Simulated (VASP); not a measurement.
Method: PBEsol GGA, VASP's PBE PAW potentials (set 64) (plane waves; VASP). For the first row: Numerical set-up: 520 eV cut-off, 8×8×8 Γ-centred mesh, Gaussian smearing of 0.050 eV, potentials Na_pv Cl.

```tsv
system	energy (eV/atom)
NaCl (rock salt)	-3.4992
Na atom	-0.2491
Cl atom	-0.2407
```

Atoms are spin-polarised in a large box without symmetry, with the spin fixed by Hund's rule, and may not be in the lowest state of each functional; no zero-point energy is added.

Task: What is the cohesive energy per atom of NaCl?

Result: The references average (1×(-0.2491) + 1×(-0.2407))/2 = -0.2449 eV, so the cohesive energy is -0.2449 − (-3.4992) = 3.254 eV/atom. Measured: 3.340 eV/atom at 0 K (as given by Daniel Mejia-Rodriguez et al., Physical Review B (2018), arXiv:1807.09216; static lattice: zero-point vibration energy added).
